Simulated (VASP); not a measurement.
# InAs: relaxation of cell and atoms with PBE

Crystal: InAs.

```
CELL_PARAMETERS angstrom
0.00000 3.09378 3.09378
3.09378 0.00000 3.09378
3.09378 3.09378 0.00000
ATOMIC_POSITIONS crystal
In 0.00000 0.00000 0.00000
As 0.75000 0.75000 0.75000
```

* Program: VASP 6.6.1
* Task: relaxation of cell and atoms
* Functional: PBE
* Potentials or basis: VASP PAW PBE potentials, release 64 (In_d, As)
* Cutoff: 600 eV
* k mesh: 12 × 12 × 12
* Occupations: fermi-dirac, width 0.15 eV
* Spin: no spin polarisation
* Target pressure: 12 GPa
* Dipole correction: no
* Further INCAR settings: ALGO = Normal; EDIFF = 1e-07; IBRION = 2; EDIFFG = -0.001; NSW = 80; ISIF = 3

```
Relaxed volume                                             : 25.09 Å³/atom
Relaxed cell                                               : a = 4.140 Å, b = 4.140 Å, c = 4.140 Å, α = 60.00°, β = 60.00°, γ = 60.00°
Space group after relaxing (to 0.1 Å)                      : F-43m (No. 216)
Energy change on relaxing (the run minimises the enthalpy) : +145.6 meV/atom
Ionic steps                                                : 7
Pressure after relaxing                                    : 12.0 GPa
Band gap on the k mesh                                     : 0.30 eV
```

The path:
| step | energy change (eV) | largest force (eV/Å) | pressure (GPa) | volume (Å³) |
| --- | --- | --- | --- | --- |
| 1 | 0.0000 | 0.0000 | 0.06 | 59.22 |
| 2 | 1.4056 | 0.0000 | 36.33 | 42.25 |
| 3 | 0.2701 | 0.0000 | 11.43 | 50.47 |
| 4 | 0.2873 | 0.0000 | 11.89 | 50.23 |
| 5 | 0.3001 | 0.0000 | 12.23 | 50.06 |
| 6 | 0.2821 | 0.0000 | 11.77 | 50.30 |
| 7 | 0.2913 | 0.0000 | 12.00 | 50.18 |

Final structure:
```
CELL_PARAMETERS angstrom
0.00000 2.92748 2.92748
2.92748 0.00000 2.92748
2.92748 2.92748 0.00000
ATOMIC_POSITIONS crystal
In 0.00000 0.00000 0.00000
As 0.75000 0.75000 0.75000
```

Levels at points of the mesh, in eV from the valence-band top:
| k point | band 5 | band 6 | band 7 | band 8 | band 9 | band 10 | band 11 | band 12 | band 13 |
| --- | --- | --- | --- | --- | --- | --- | --- | --- | --- |
| (0.00, 0.00, 0.00) | -14.46 | -12.54 | 0.00 | 0.00 | 0.00 | 0.30 | 3.94 | 3.94 | 3.94 |
| (0.50, 0.00, 0.00) | -14.45 | -10.74 | -6.30 | -1.14 | -1.14 | 1.17 | 4.72 | 4.72 | 6.93 |
| (0.50, 0.50, 0.00) | -14.43 | -10.09 | -6.29 | -2.67 | -2.67 | 1.37 | 2.05 | 9.84 | 9.96 |

Wall time 3.9 min on 1 thread of AMD EPYC 9R45 96-Core Processor (Zen 5), with other jobs on the host, peak memory 0.23 GiB.

Caveat: the cell is relaxed towards a set pressure, so the run minimises the enthalpy, not the energy; the volume moved by over 15 % at a fixed basis, so the end points are rough; spin-orbit coupling is left out, which moves the levels of the heavy elements.
